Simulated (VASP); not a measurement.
# Lattice vibrations of Tl3VSe4

Aim: the phonon dispersion and thermal properties of Tl3VSe4. The start is a computed cell from the Materials Project.

Program: VASP 6.6.1. Level of theory: PBEsol, spin-polarised from a ferromagnetic start (one magnetic atom a cell); plane waves and PAW (Tl_d, Se, V_sv), in the first sound run; inputs show where later runs differ. Results are calculated unless marked as measured.

This is a report of a sequence of runs, with most program output left out.

## 1. Starting point

Symmetry: I-43m, No. 217, cubic system. Conventional cell: a = 7.839 Å, b = 7.839 Å, c = 7.839 Å, α = 90.00°, β = 90.00°, γ = 90.00°. Tl has 4 Se at 3.20 Å nearest. Nearest to Se lie 1 V at 2.28 Å and 3 Tl at 3.20 Å. Nearest to V lie 4 Se at 2.28 Å. Farther neighbours and most contacts between anions are not listed.

## 2. Relax the host

Cell and atoms are relaxed first, so that later runs start from this functional's own cell.

The input, INCAR:

```
SYSTEM = Tl3VSe4
PREC = Accurate
ENCUT = 350
EDIFF = 1E-06
NELM = 120
ISMEAR = 0
SIGMA = 0.05
LREAL = .FALSE.
ALGO = Normal
GGA = PS
NBANDS = 51
ISPIN = 2
MAGMOM = 0 0 0 0 0 0 0 2
LMAXMIX = 4
LORBIT = 11
LWAVE = .FALSE.
LCHARG = .FALSE.
KPAR = 4
IBRION = 2
NSW = 40
ISIF = 3
EDIFFG = -0.02
POTIM = 0.4
```

The input, POSCAR:

```
Tl3VSe4
1.0
   -3.9193684100      3.9193684100      3.9193684100
    3.9193684100     -3.9193684100      3.9193684100
    3.9193684100      3.9193684100     -3.9193684100
Tl Se V
3 4 1
Direct
    0.0000000000      0.5000000000      0.5000000000
    0.5000000000      0.0000000000      0.5000000000
    0.5000000000      0.5000000000      0.0000000000
    0.0000000000      0.0000000000      0.3362137500
    0.0000000000      0.3362137500      0.0000000000
    0.3362137500      0.0000000000      0.0000000000
    0.6637862500      0.6637862500      0.6637862500
    0.0000000000      0.0000000000      0.0000000000
```

The input, KPOINTS:

```
Automatic mesh
0
Gamma
4 4 4
0 0 0
```

Potentials, in the order of the species: Tl_d, Se and V_sv (PBE family, release 64).

Command:

```sh
> mpirun -np 4 vasp_std
```

The job ended after 4.2 min (4 MPI ranks of AMD EPYC 7R43, shared host; peak memory 1.4 GiB).

The moments of the start collapse, so the state is non-magnetic; other starts or orders were not tried. The gap is read on the k-mesh alone, so it is an upper bound where the band edges lie off the mesh. LASPH is off, so gradient terms of the non-spherical density inside the spheres are left out; for open d or f shells this can shift gaps and moments. The PAW data sets were made with PBE, which is usual practice but a small mismatch for other functionals. The run keeps the 24 symmetry operations of its start, so it cannot find a distortion of lower symmetry.

Relaxation path:

| step | energy less that of the first step (eV) | largest force (eV/Å) | pressure (GPa) | volume (Å³) |
| --- | --- | --- | --- | --- |
| 1 | 0.0000 | 0.0054 | -1.79 | 240.83 |
| 2 | -0.0590 | 0.4314 | -0.18 | 231.58 |
| 3 | -0.0595 | 0.4739 | -0.01 | 230.74 |
| 4 | -0.0883 | 0.3109 | 0.02 | 227.69 |
| 5 | -0.1021 | 0.0935 | 0.26 | 219.57 |
| 6 | -0.1079 | 0.0407 | 0.17 | 222.32 |
| 7 | -0.1081 | 0.0314 | -0.14 | 223.60 |
| 8 | -0.1083 | 0.0014 | 0.00 | 223.05 |

| conventional cell, symmetrised | before | after | change |
| --- | --- | --- | --- |
| a (Å) | 7.839 | 7.641 | -2.5 % |
| b (Å) | 7.839 | 7.641 | -2.5 % |
| c (Å) | 7.839 | 7.641 | -2.5 % |
| volume (Å³/atom) | 30.10 | 27.88 | -7.4 % |

The atoms that moved most (Å, as changes of fractional coordinates times the final cell):

| atom | dx | dy | dz | length |
| --- | --- | --- | --- | --- |
| Se4 | 0.030 | 0.030 | -0.030 | 0.051 |
| Se5 | 0.030 | -0.030 | 0.030 | 0.051 |
| Se6 | -0.030 | 0.030 | 0.030 | 0.051 |
| Se7 | -0.030 | -0.030 | -0.030 | 0.051 |

Final coordinates:

```xyz
8
Lattice="-3.8205 3.8205 3.8205 3.8205 -3.8205 3.8205 3.8205 3.8205 -3.8205" Properties=species:S:1:pos:R:3 pbc="T T T"
Tl    3.8205    0.0000    0.0000
Tl    0.0000    3.8205    0.0000
Tl    0.0000    0.0000    3.8205
Se    1.3141    1.3141   -1.3141
Se    1.3141   -1.3141    1.3141
Se   -1.3141    1.3141    1.3141
Se    2.5064    2.5064    2.5064
V     0.0000    0.0000    0.0000
```

This step gave:

- electronic cycles: 80
- electrons: 76
- free energy (TOTEN): -36.83 eV
- Fermi energy: 3.473 eV
- pressure: -0.003384 GPa
- labelled metallic, from the levels on this mesh: no
- gap on the k-mesh: 1.493 eV
- least direct gap on the k-mesh: 1.493 eV

The spin moment in the PAW sphere vanishes on all atoms.

The run ended after 8 ionic steps, 0.108 eV below its first step, once forces and stress met EDIFFG = -0.02.

## 3. Relax the host again, on a new basis

The volume changed by more than 5 %, so the plane waves of the start no longer fit; a second relaxation removes that error.

Changes to INCAR since step 2:

```diff
@@ -19,3 +19,3 @@
 IBRION = 2
-NSW = 40
+NSW = 30
 ISIF = 3
```

The input, POSCAR:

```
Tl3VSe4
1.0
   -3.8204635163      3.8204635163      3.8204635163
    3.8204635163     -3.8204635163      3.8204635163
    3.8204635163      3.8204635163     -3.8204635163
Tl Se V
3 4 1
Direct
    0.0000000000      0.5000000000      0.5000000000
    0.5000000000      0.0000000000      0.5000000000
    0.5000000000      0.5000000000      0.0000000000
    0.0000000000      0.0000000000      0.3439572039
    0.0000000000      0.3439572039      0.0000000000
    0.3439572039      0.0000000000      0.0000000000
    0.6560427961      0.6560427961      0.6560427961
    0.0000000000      0.0000000000      0.0000000000
```

KPOINTS is that of step 2.

Command:

```sh
> mpirun -np 4 vasp_std
```

The job ended after 61 s (4 MPI ranks; peak memory 1.2 GiB).

Little changed from the start: no atom moved by 0.005 Å and no cell edge by 0.1 %.

Numbers from this step:

- electronic cycles: 15
- free energy (TOTEN): -36.80 eV
- Fermi energy: 3.478 eV
- pressure: -0.02500 GPa

The start already met the threshold, so nothing moved.

## 4. Tight relaxation

Force constants are second derivatives, so residual forces and stress must first be far smaller than in an ordinary relaxation. Mesh differs from the relaxation before, which can move the cell too.

The input, INCAR:

```
SYSTEM = Tl3VSe4
PREC = Accurate
ENCUT = 350
EDIFF = 1E-08
NELM = 120
ISMEAR = 0
SIGMA = 0.05
LREAL = .FALSE.
ALGO = Fast
GGA = PS
NBANDS = 51
ISPIN = 2
MAGMOM = 0 0 0 0 0 0 0 2
LMAXMIX = 4
LORBIT = 11
LWAVE = .FALSE.
LCHARG = .FALSE.
KPAR = 4
IBRION = 1
NSW = 30
ISIF = 3
EDIFFG = -0.002
POTIM = 0.4
```

POSCAR is that of step 3.

The input, KPOINTS:

```
Automatic mesh
0
Gamma
5 5 5
0 0 0
```

Command:

```sh
> mpirun -np 4 vasp_std
```

Wall time 4.1 min (4 MPI ranks); peak memory 1.3 GiB.

Little changed from the start: no atom moved by 0.005 Å and no cell edge by 0.1 %.

This step gave:

| Property | Result |
| --- | --- |
| electronic cycles | 56 |
| free energy (TOTEN) | -36.81 eV |
| Fermi energy | 3.275 eV |
| pressure | -0.006793 GPa |
| gap on the k-mesh | 1.626 eV |
| least direct gap on the k-mesh | 1.655 eV |

The run ended after 5 ionic steps, 0.000 eV below its first step, once forces and stress met EDIFFG = -0.002.

## 5. Born charges and dielectric tensor

In a polar insulator long-range dipole fields split longitudinal from transverse optical modes; these two tensors supply that term.

The input, INCAR:

```
SYSTEM = Tl3VSe4
PREC = Accurate
ENCUT = 350
EDIFF = 1E-08
NELM = 120
ISMEAR = 0
SIGMA = 0.05
LREAL = .FALSE.
ALGO = Normal
GGA = PS
NBANDS = 51
ISPIN = 2
MAGMOM = 0 0 0 0 0 0 0 2
LMAXMIX = 4
LWAVE = .FALSE.
LCHARG = .FALSE.
KPAR = 4
LEPSILON = .TRUE.
```

The input, POSCAR:

```
Tl3VSe4
1.0
   -3.8177791351      3.8177791351      3.8177791351
    3.8177791351     -3.8177791351      3.8177791351
    3.8177791351      3.8177791351     -3.8177791351
Tl Se V
3 4 1
Direct
    0.0000000000      0.5000000000      0.5000000000
    0.5000000000      0.0000000000      0.5000000000
    0.5000000000      0.5000000000      0.0000000000
    0.0000000000      0.0000000000      0.3441428908
    0.0000000000      0.3441428908      0.0000000000
    0.3441428908      0.0000000000      0.0000000000
    0.6558571092      0.6558571092      0.6558571092
    0.0000000000      0.0000000000      0.0000000000
```

KPOINTS is that of step 4.

Command:

```sh
> mpirun -np 4 vasp_std
```

It took 21 min on 4 MPI ranks.

The run was stopped at its time limit, so it gives no result of its own.

## 6. Force constants in the supercell

This step: PBEsol, spin-polarised from a ferromagnetic start; plane waves and PAW (Tl_d, Se, V_sv) (VASP 6.6.1).

System of this step: Tl3VSe4. It takes space group I-43m (No. 217, cubic). The conventional cell has a = 7.636 Å, b = 7.636 Å, c = 7.636 Å, α = 90.00°, β = 90.00°, γ = 90.00°. Nearest to Tl lie 4 Se at 3.12 Å. Se has 1 V at 2.28 Å and 3 Tl at 3.12 Å nearest. Nearest to V lie 4 Se at 2.28 Å. Farther neighbours and most contacts between anions are not listed.

Each independent atom is moved by 0.015 Å both ways; the forces give the force constants out to half the supercell.

The input, INCAR:

```
SYSTEM = Tl3VSe4
PREC = Accurate
ENCUT = 350
EDIFF = 1E-07
NELM = 120
ISMEAR = 0
SIGMA = 0.05
LREAL = .FALSE.
ALGO = Fast
GGA = PS
NBANDS = 102
ISPIN = 2
MAGMOM = 0 0 0 0 0 0 0 0 0 0 0 0 0 0 2 2
LMAXMIX = 4
LWAVE = .FALSE.
LCHARG = .FALSE.
KPAR = 4
IBRION = 6
NSW = 1
NFREE = 2
POTIM = 0.015
ISIF = 0
ADDGRID = .TRUE.
```

The input, POSCAR:

```
Tl3VSe4
1.0
    7.6355582702      0.0000000000      0.0000000000
    0.0000000000      7.6355582702      0.0000000000
    0.0000000000      0.0000000000      7.6355582702
Tl Se V
6 8 2
Direct
    0.5000000000      0.0000000000      0.0000000000
    0.0000000000      0.5000000000      0.5000000000
    0.0000000000      0.5000000000      0.0000000000
    0.5000000000      0.0000000000      0.5000000000
    0.0000000000      0.0000000000      0.5000000000
    0.5000000000      0.5000000000      0.0000000000
    0.1720714454      0.1720714454      0.8279285546
    0.6720714454      0.6720714454      0.3279285546
    0.1720714454      0.8279285546      0.1720714454
    0.6720714454      0.3279285546      0.6720714454
    0.8279285546      0.1720714454      0.1720714454
    0.3279285546      0.6720714454      0.6720714454
    0.3279285546      0.3279285546      0.3279285546
    0.8279285546      0.8279285546      0.8279285546
    0.0000000000      0.0000000000      0.0000000000
    0.5000000000      0.5000000000      0.5000000000
```

The input, KPOINTS:

```
Automatic mesh
0
Gamma
3 3 3
0 0 0
```

Command:

```sh
> mpirun -np 4 vasp_std
```

Run time: 28 min. Hardware: 4 MPI ranks; peak memory 3.8 GiB.

The magnetic state follows from one typed start and may not be the lowest. The last energy, forces, stress and levels in OUTCAR belong to the last displaced cell, not to the cell of POSCAR.

Numbers from this step:

```
electrons          : 152
lowest frequency   : -1.74e-6 cm⁻¹
highest frequency  : 376.1 cm⁻¹
dynamically stable : yes
zero point energy  : 20.64 meV/atom
heat capacity 300  : 23.91 J/K/mol of atoms
entropy 300        : 52.03 J/K/mol of atoms
```

No long-range dipole term. Phonon branches along the path, in cm⁻¹:

| point | branch 1 | branch 2 | branch 3 | branch 4 | branch 21 | branch 22 | branch 23 | branch 24 |
| --- | --- | --- | --- | --- | --- | --- | --- | --- |
| Γ | 0 | 0 | 0 | 30 | 231 | 374 | 374 | 374 |
| 0.47 of the way | 8 | 8 | 24 | 25 | 231 | 375 | 375 | 375 |
| H | 9 | 9 | 9 | 32 | 231 | 376 | 376 | 376 |
| 0.53 of the way | 9 | 14 | 15 | 27 | 231 | 375 | 376 | 376 |
| N | 9 | 16 | 20 | 24 | 231 | 374 | 375 | 375 |
| 0.53 of the way | 8 | 18 | 19 | 24 | 231 | 374 | 375 | 375 |
| Γ | 0 | 0 | 0 | 30 | 231 | 374 | 374 | 374 |
| 0.53 of the way | 17 | 17 | 24 | 24 | 231 | 374 | 375 | 375 |
| P | 20 | 20 | 20 | 28 | 231 | 375 | 375 | 375 |
| 0.53 of the way | 11 | 15 | 15 | 30 | 231 | 375 | 375 | 376 |
| H | 9 | 9 | 9 | 32 | 231 | 376 | 376 | 376 |
| jump to P | 20 | 20 | 20 | 28 | 231 | 375 | 375 | 375 |
| 0.53 of the way | 13 | 20 | 22 | 23 | 231 | 374 | 375 | 375 |
| N | 9 | 16 | 20 | 24 | 231 | 374 | 375 | 375 |

Table of heat capacity at constant volume by temperature:

| temperature (K) | heat capacity at constant volume (J/K/mol of atoms) |
| --- | --- |
| 0 | 0 |
| 25 | 8.86 |
| 50 | 15.2 |
| 75 | 18.2 |
| 100 | 19.9 |
| 125 | 21.0 |
| 150 | 21.8 |
| 200 | 22.9 |
| 225 | 23.2 |
| 250 | 23.5 |
| 275 | 23.7 |
| 300 | 23.9 |
| 325 | 24.0 |
| 350 | 24.2 |
| 375 | 24.3 |
| 400 | 24.3 |
| 425 | 24.4 |
| 450 | 24.5 |
| 475 | 24.5 |
| 525 | 24.6 |
| 550 | 24.6 |
| 575 | 24.6 |
| 600 | 24.7 |
| 625 | 24.7 |
| 650 | 24.7 |
| 675 | 24.7 |
| 700 | 24.7 |
| 725 | 24.7 |
| 750 | 24.8 |
| 775 | 24.8 |
| 800 | 24.8 |
| 850 | 24.8 |
| 875 | 24.8 |
| 900 | 24.8 |
| 925 | 24.8 |
| 950 | 24.8 |
| 975 | 24.8 |
| 1000 | 24.8 |

Vibrational entropy against temperature:

| temperature (K) | vibrational entropy (J/K/mol of atoms) |
| --- | --- |
| 0 | 0 |
| 25 | 7.00 |
| 75 | 22.1 |
| 100 | 27.6 |
| 150 | 36.1 |
| 175 | 39.5 |
| 200 | 42.5 |
| 250 | 47.7 |
| 275 | 50.0 |
| 300 | 52.0 |
| 350 | 55.7 |
| 375 | 57.4 |
| 425 | 60.4 |
| 450 | 61.8 |
| 475 | 63.2 |
| 525 | 65.6 |
| 550 | 66.8 |
| 575 | 67.9 |
| 625 | 69.9 |
| 650 | 70.9 |
| 700 | 72.7 |
| 725 | 73.6 |
| 750 | 74.4 |
| 800 | 76.0 |
| 825 | 76.8 |
| 850 | 77.5 |
| 900 | 78.9 |
| 925 | 79.6 |
| 975 | 80.9 |
| 1000 | 81.6 |

The density of states is left out, since its tetrahedron sum missed flat branches; the thermal sums count the modes directly.

## 7. Summary of results

* highest frequency: 376 cm⁻¹
* lowest frequency: -1.7e-6 cm⁻¹
* zero point energy: 20.6 meV/atom
* heat capacity 300: 23.9 J/K/mol of atoms
* entropy 300: 52.0 J/K/mol of atoms

The spectrum reaches 376 cm⁻¹, and its lowest point lies at 0 cm⁻¹. No mode is imaginary, so the structure is a local minimum as far as this supercell can tell. Frequencies between the wave vectors that fit the supercell are interpolated.

[Lines on the potential files, build, host, timing and source positions are cut from VASP's logs without a mark.]

[Logs are printed without paths, hosts, clocks, repeated set-up lines and the standing remarks that a program may print on its own settings, such as how far it seeks lower states.]

[Hosts, paths, dates, database ids (printed as entryN), source tags and the programs' standing remarks are cut or masked in the printed files.]

[Runs that stopped without an error message from VASP are left out.]
